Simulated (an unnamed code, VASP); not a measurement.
## BaZrO3 in two plane-wave programs

One calculation is typed for both programs; each brings its own data sets. How far apart do they land? The structure shown is the end of the unnamed-code relaxation below.

Method: plane waves, with VASP 6.6.1 beside it; PBE0, in the unnamed code.

**1. The structure**

The structure is cubic, space group Pm-3m (No. 221). Conventional cell: a = 4.192 Å, b = 4.192 Å, c = 4.192 Å, α = 90.00°, β = 90.00°, γ = 90.00°. Ba has 12 O at 2.96 Å nearest. Zr has 6 O at 2.10 Å nearest. Nearest to O lie 2 Zr at 2.10 Å and 4 Ba at 2.96 Å. Farther neighbours and most contacts between anions are not listed.

**2. The unnamed code: relaxation, PBE0**

The unnamed code runs on its default PAW (the set named soft_2) files.

This run makes the geometry at which the two programs are then compared.

input.yaml reads:

```yaml
crystal:
  lattice:
    - [4.19134, 0.0, 0.0]
    - [0.0, 4.19134, 0.0]
    - [0.0, 0.0, 4.19134]
  atoms:
    - { symbol: Ba, position: [0.0, 0.0, 0.0] }
    - { symbol: Zr, position: [0.5, 0.5, 0.5] }
    - { symbol: O, position: [0.5, 0.5, 0.0] }
    - { symbol: O, position: [0.5, 0.0, 0.5] }
    - { symbol: O, position: [0.0, 0.5, 0.5] }
kpoints:
  mp_grid: { grid: [4, 4, 4] }
scf:
  occupations: { method: fermi_dirac, width: 0.05 }
hamiltonian:
  xc: pbe0
  pseudopotentials: { kind: paw }
output:
  forces: true
  stress: true
relax:
  f_tol: 0.01
  max_steps: 60
  cell: {}
```

The run is started by

```bash
$ dft run input.yaml --threads 4 --pin off --max-ram 8192MiB --backend cpu --events-out ev --progress --plain --runs-dir out
```

Numbers of over 12 decimals in the logs are rounded to 6 here.

The log of the run:

```text
Engine: dft, aarch64-unknown-linux-gnu
Pseudopotentials: kind: paw
Pseudopotential: Ba, paw, valence charge 10, recommended cutoff 420 eV (normal), Ba.paw
Pseudopotential: Zr, paw, valence charge 12, recommended cutoff 420 eV (normal), Zr.paw
Pseudopotential: O, paw, valence charge 6, recommended cutoff 420 eV (normal), O.paw
Functional definition: PBE0
  parameter a = 0.25
  parameter kappa = 0.804
  parameter beta = 0.066725
  exchange = (1 - a)*pbe_x(kappa = kappa, mu = beta*pi^2/3) + a*exact_x
  correlation = pbe_c(beta = beta)
Crystal: 5 atoms, lattice volume = 73.631 Å³
Basis set: ecut = 420 eV, 1419 PW (Γ), exchange–correlation on 60×60×60 points (8 copies of the dense FFT grid, shifted against one another)
Bands: 25, of which v1, the nominal top of the filled ones, is band 20 counted from 1 (19 counted from 0)
Symmetry: 48 space group operations
Space group: Pm-3m (ITA 221), of the structure as read, at distance tolerance 4.2e-5 Å
k-points: 10 of 64
Non-local potential: Ba, projectors of the file, l = 0: 3, l = 1: 2, l = 2: 2, l = 3: 2
Non-local potential: Zr, projectors of the file, l = 0: 3, l = 1: 2, l = 2: 2, l = 3: 2
Non-local potential: O, projectors of the file, l = 0: 2, l = 1: 2, l = 2: 1
PAW form: soft (Blöchl's): semilocal exchange-correlation on the pseudo side does not see the compensation charge
PAW frozen core: Ba, regenerated for the run's functional, and the local potential with it (the file was generated under x = pbe(κ = 0.804, μ = 0.219515), c = pbe(β = 0.066725))
PAW frozen core: Zr, regenerated for the run's functional, and the local potential with it (the file was generated under x = pbe(κ = 0.804, μ = 0.219515), c = pbe(β = 0.066725))
PAW frozen core: O, regenerated for the run's functional, and the local potential with it (the file was generated under x = pbe(κ = 0.804, μ = 0.219515), c = pbe(β = 0.066725))
PAW one-centre angular grid: Ba, 194 points (default); XC on 64 Gauss nodes
PAW one-centre angular grid: Zr, 590 points (default); XC on 64 Gauss nodes
PAW one-centre angular grid: O, 110 points (default); XC on 64 Gauss nodes
Initial density: superposition of atomic densities (neutral atoms: chi_scale 0, normalization atom), corrected by the library's trained network
Initial wavefunctions: pseudopotential atomic-orbital guess
Functional: x = pbe(κ = 0.804, μ = 0.219515), c = pbe(β = 0.066725), warm-up for x = 0.75 pbe(κ = 0.804, μ = 0.219515) + 0.25 exact, c = pbe(β = 0.066725)
SCF iter   1: F=—  HF=-11844.659409 eV  |F-HF|=—  |Δ(HF+E_count)|=         —  Δρ=9.39e-4  dr2=3.06e-4  ethr=1.77e-3  ⟨swp⟩=2.0  Hψ=1754  notcnv=0
preconditioner: auto → none  [insulator: Δε(μ)=3.235 eV  Ē_g=16.191 eV  σ=0.050 eV  W_gap=1.00  n_scr=18 (ndim 8)  ℏωp=26.7 eV  f_vac=0.000  D(μ)=0.00/eV (n_scr^D=0)]
SCF iter   2: F=-11844.660093 eV  HF=-11844.659981 eV  |F-HF|=1.12e-4  |Δ(HF+E_count)|=   5.72e-4  Δρ=3.84e-4  dr2=3.38e-5  ethr=7.64e-7  ⟨swp⟩=6.1  Hψ=965  notcnv=0  defer=3
SCF 1 stopped early in 2 iterations: F = -11844.660093 eV  dr2 = 3.38e-5
  greatest PAW one-centre occupation: 0.995 electrons in one spin orbital (limit 2), on the Zr atom at site 1 (counted from 0), in its partial waves of l = 0
Initial density: handed on by an earlier stage of this run
Initial wavefunctions: those handed on with the density
Functional: x = 0.75 pbe(κ = 0.804, μ = 0.219515) + 0.25 exact, c = pbe(β = 0.066725)
Frozen-core exchange: fock
SCF iter   1: F=—  HF=-11850.471150 eV  |F-HF|=—  |Δ(HF+E_count)|=         —  Δρ=1.06e-2  dr2=1.37e-1  ethr=8.45e-7  ⟨swp⟩=10.2  Hψ=1502  notcnv=0
preconditioner: auto → none  [insulator: Δε(μ)=5.783 eV  Ē_g=19.330 eV  σ=0.050 eV  W_gap=1.00  n_scr=18 (ndim 8)  ℏωp=26.7 eV  f_vac=0.000  D(μ)=0.00/eV (n_scr^D=0)]
SCF iter   2: F=—  HF=-11850.432447 eV  |F-HF|=—  |Δ(HF+E_count)|=   3.87e-2  Δρ=8.41e-3  dr2=2.87e-2  ethr=8.45e-7  ⟨swp⟩=6.5  Hψ=1180  notcnv=0
SCF iter   3: F=—  HF=-11850.448846 eV  |F-HF|=—  |Δ(HF+E_count)|=   1.64e-2  Δρ=3.05e-3  dr2=5.77e-3  ethr=8.45e-7  ⟨swp⟩=5.7  Hψ=972  notcnv=0
SCF iter   4: F=—  HF=-11850.446859 eV  |F-HF|=—  |Δ(HF+E_count)|=   1.99e-3  Δρ=1.25e-3  dr2=1.11e-3  ethr=8.45e-7  ⟨swp⟩=4.1  Hψ=685  notcnv=0
SCF iter   5: F=—  HF=-11850.449518 eV  |F-HF|=—  |Δ(HF+E_count)|=   2.66e-3  Δρ=1.33e-3  dr2=1.35e-3  ethr=8.45e-7  ⟨swp⟩=4.3  Hψ=743  notcnv=0
iter 6 solved again at ethr=1.80e-8 eV; its pass at ethr=8.45e-7 eV (dr2=7.22e-6 eV) is discarded
SCF iter   6: F=-11850.449126 eV  HF=-11850.449130 eV  |F-HF|=4.08e-6  |Δ(HF+E_count)|=   3.88e-4  Δρ=1.55e-4  dr2=1.11e-5  ethr=1.80e-8  ⟨swp⟩=4.9  Hψ=1223  notcnv=0
SCF 2 stopped early in 6 iterations: F = -11850.449126 eV  dr2 = 1.11e-5
[...]
preconditioner: auto → none  [insulator: Δε(μ)=5.466 eV  Ē_g=15.049 eV  σ=0.050 eV  W_gap=1.00  n_scr=18 (ndim 8)  ℏωp=23.7 eV  f_vac=0.000  D(μ)=0.00/eV (n_scr^D=0)]
SCF iter   2: F=—  HF=-11850.448938 eV  |F-HF|=—  |Δ(HF+E_count)|=   1.03e-6  Δρ=3.80e-5  dr2=1.33e-6  ethr=1.06e-8  ⟨swp⟩=4.0  Hψ=605  notcnv=0
[...]
SCF 7 stopped early in 8 iterations: F = -11850.448944 eV  dr2 = 1.06e-10
hybrid outer 1: dexx = +6.335e-6 eV, tail = 2.57e-8 eV
Frozen-core exchange: fock
[...]
relax step   3: F+E_penalty+E_count = -11850.44894378 eV  Δ(F+E_penalty+E_count) = -6.109e-5 eV  max|allowed force component| = 5.391e-30 eV/Å  Δτ_max = 0.0000 Å  P = +0.000 GPa  Ω = 73.672 Å³  energy of the carried Pulay correction = -9.711e-5 eV  (11 SCF iters, accepted)
Frozen-core exchange: fock
iter 1 solved again at ethr=1.59e-10 eV; its pass at ethr=1.00e-1 eV (dr2=6.37e-8 eV) is discarded
SCF iter   1: F=—  HF=-11850.449286 eV  |F-HF|=—  |Δ(HF+E_count)|=         —  Δρ=1.28e-5  dr2=1.77e-8  ethr=1.59e-10  ⟨swp⟩=19.6  Hψ=2024  notcnv=19
preconditioner: auto → none  [insulator: Δε(μ)=6.825 eV  Ē_g=16.252 eV  σ=0.050 eV  W_gap=1.00  n_scr=18 (ndim 8)  ℏωp=23.7 eV  f_vac=0.000  D(μ)=0.00/eV (n_scr^D=0)]
SCF iter   2: F=—  HF=-11850.449286 eV  |F-HF|=—  |Δ(HF+E_count)|=   1.87e-8  Δρ=5.97e-6  dr2=6.40e-9  ethr=4.03e-11  ⟨swp⟩=3.7  Hψ=599  notcnv=0  defer=8
SCF iter   3: F=—  HF=-11850.449286 eV  |F-HF|=—  |Δ(HF+E_count)|=   6.70e-9  Δρ=2.41e-6  dr2=1.36e-9  ethr=1.20e-11  ⟨swp⟩=4.0  Hψ=583  notcnv=0  defer=5
SCF iter   4: F=—  HF=-11850.449287 eV  |F-HF|=—  |Δ(HF+E_count)|=   3.62e-8  Δρ=1.11e-6  dr2=6.11e-10  ethr=2.95e-12  ⟨swp⟩=4.5  Hψ=750  notcnv=0  defer=46
iter 5 solved again at ethr=1.00e-12 eV; its pass at ethr=1.53e-12 eV (dr2=6.48e-12 eV) is discarded
SCF iter   5: F=-11850.449287 eV  HF=-11850.449287 eV  |F-HF|=2.18e-11  |Δ(HF+E_count)|=  1.76e-10  Δρ=1.09e-7  dr2=6.60e-12  ethr=1.00e-12  ⟨swp⟩=2.5  Hψ=1231  notcnv=0
SCF 9 converged in 5 iterations: F = -11850.449287 eV  dr2 = 6.60e-12
hybrid outer 1: dexx = +5.779e-7 eV, tail = 2.91e-9 eV
Frozen-core exchange: fock
SCF iter   1: F=—  HF=-11850.449287 eV  |F-HF|=—  |Δ(HF+E_count)|=         —  Δρ=1.08e-6  dr2=6.79e-10  ethr=3.63e-11  ⟨swp⟩=14.8  Hψ=1063  notcnv=0
preconditioner: auto → none  [insulator: Δε(μ)=5.465 eV  Ē_g=15.058 eV  σ=0.050 eV  W_gap=1.00  n_scr=18 (ndim 8)  ℏωp=23.7 eV  f_vac=0.000  D(μ)=0.00/eV (n_scr^D=0)]
iter 2 solved again at ethr=1.00e-12 eV; its pass at ethr=1.65e-12 eV (dr2=6.31e-13 eV) is discarded
SCF iter   2: F=-11850.449287 eV  HF=-11850.449287 eV  |F-HF|=0.00e0  |Δ(HF+E_count)|=  2.02e-10  Δρ=3.66e-8  dr2=1.69e-12  ethr=1.00e-12  ⟨swp⟩=2.0  Hψ=1023  notcnv=0
SCF 10 converged in 2 iterations: F = -11850.449287 eV  dr2 = 1.69e-12
  Residual-converged pass: ⟨swp⟩=3.7  Hψ=628  notcnv=0  max |occ|·‖R‖ = 1.4e-7 eV (tolerance 1.5e-7 eV)  dr2=2.91e-12  dr2_onsite=6.84e-14  max |Δocc| = 0.0e0
hybrid outer 2: dexx = +1.967e-11 eV, tail = 3.61e-12 eV, Δε = 1.04e-5 eV (about 3.90e-7 eV left of the loop's levels)
relax step   4: F+E_penalty+E_count = -11850.44928706 eV  Δ(F+E_penalty+E_count) = -3.433e-4 eV  max|allowed force component| = 9.769e-30 eV/Å  Δτ_max = 0.0000 Å  P = +0.004 GPa  Ω = 73.672 Å³  stress off target by 3.53e-3 GPa  SCF on the basis re-selected at this cell (its energy is not comparable with the rows above)  (7 SCF iters)
basis re-selected at this cell: Δ(F+E_penalty+E_count) = -3.433e-4 eV, ΔP = +0.003 GPa vs the last step (what re-selecting the basis moved, of the pressure what is left beyond the Pulay correction that the steps carried, after the strain that the cell walked since its last selection, with what the two solves' SCF thresholds leave and, on support functions, any second-order correction that the steps lacked; it is no m [...]
hybrid SCF converged: 2 outer / 7 inner (+0 warm-up), last move |dexx| = 1.97e-11 eV, tail = 3.61e-12 eV
Stability not checked: this state was not tested for a lower state beside it, because the functional holds exact exchange (a hybrid, or Hartree-Fock), whose exchange loop this test does not read (fock_operator; see scf.lower_state_search)
Free energy (F): -11850.449287 eV
Frozen-core exchange: fock
Harris-Foulkes:  -11850.449287 eV  (|F-HF|=0.00e0)
Internal energy: -11850.449287 eV  (E = F + TS)
E sigma→0 (E₀):  -11850.449287 eV
Fermi energy:    11.159543 eV
--- Per-component energies (eV) ---
  E_band       = -180.404000
  E_kinetic    = 1035.750773
  E_local      = -1936.285634  (includes V_loc(G=0)·N_el)
  E_nonlocal   = 270.879593
  E_hartree    = 687.266484
  E_xc         = -429.621779
  E_vxc        = -475.825393  (∫ρ·V_xc dr)
  E_exx        = -125.881550  (= α·E_x^exact, valence–valence)
  E_paw        = -8658.686762  (= ΣΔE_a)
  E_vpaw       = -197.700503  (= ΣTr[D̂ρ^β])
  E_aug_tail   = 0.007316  (compensation charges beyond the density's cutoff)
  E_ewald      = -2693.267202
  E_core_change = -0.610528  (= ΣΔE_core)
  E_smearing   = -0.000000  (= −TS)
  E_closure    = 0.000001  (closes the sum)
  Σ components = -11850.449287   (vs F -11850.449287, Δ=0.00e0)
--- Forces (eV/Å), atoms counted from 1 ---
  atom   1  Ba     0.00000000    -0.00000000    -0.00000000
  atom   2  Zr    -0.00000000     0.00000000     0.00000000
  atom   3  O     -0.00000000    -0.00000000     0.00000000
  atom   4  O      0.00000000     0.00000000     0.00000000
  atom   5  O      0.00000000    -0.00000000     0.00000000
  max |Σ_I F_I| component: 6.38e-30 eV/Å
--- Stress (GPa, compression-positive) ---
        0.003526      -0.000000      -0.000000
       -0.000000       0.003526       0.000000
       -0.000000       0.000000       0.003526
  P = ⅓ Tr σ = 0.0035 GPa (0.035 kbar)
--- Band table (eV; the first three rows and the last of 10) ---
  k-point 0: bands = [... 16 lower, 7.3284, 8.1419, 8.1419, 8.1419, 13.8698, 13.8698]
  k-point 1: bands = [... 16 lower, 6.9764, 7.0561, 7.9689, 7.9689, 14.0615, 15.1368]
  k-point 2: bands = [... 16 lower, 6.5806, 6.6677, 7.8624, 7.8624, 14.2898, 16.5954]
  k-point 9: bands = [... 16 lower, 5.7464, 8.4050, 8.4050, 8.4050, 16.7641, 16.7641]
  guard bands above this table: 3 of the run's 25 bands. The solve was not asked for them (output.publish_guard_bands: true or output.eigenvalues: true publishes all)
--- Relaxed structure (3 steps of the walk, 3 accepted, 1 SCFs on fresh bases) ---
  F+E_penalty+E_count = -11850.44928706 eV   max|allowed force component| = 9.769e-30 eV/Å   (the final SCF, on the basis selected at the relaxed cell)
  cell:  # Å, volume = 73.6725 Å³
    - [4.192133, 0, 0.0]
    - [0, 4.192133, 0.0]
    - [0, 0.0, 4.192133]
  atoms:
    - { symbol: Ba, position: [0, 0, 0] }
    - { symbol: Zr, position: [0.5, 0.5, 0.5] }
    - { symbol: O, position: [0.5, 0.5, 0] }
    - { symbol: O, position: [0.5, 0, 0.5] }
    - { symbol: O, position: [0, 0.5, 0.5] }
```

Run time: 35 s. Hardware: 4 threads of Arm Neoverse V2, shared host; peak memory 1.3 GiB.

Reading the cycles: dr2 is the Hartree energy of the density residual (eV), the measure of convergence; HF is the Harris–Foulkes estimate of the energy, which meets the free energy F at convergence.

(Continued in part 2 of 2.)

[Lines on the potential files, build, host, timing and source positions are cut from VASP's logs without a mark.]

[Logs are printed without paths, hosts, clocks, repeated set-up lines and the standing remarks that a program may print on its own settings, such as how far it seeks lower states.]

[Hosts, paths, dates, database ids (printed as entryN), source tags and the programs' standing remarks are cut or masked in the printed files.]

[VASP runs that did not converge can be left out without a line of their own.]
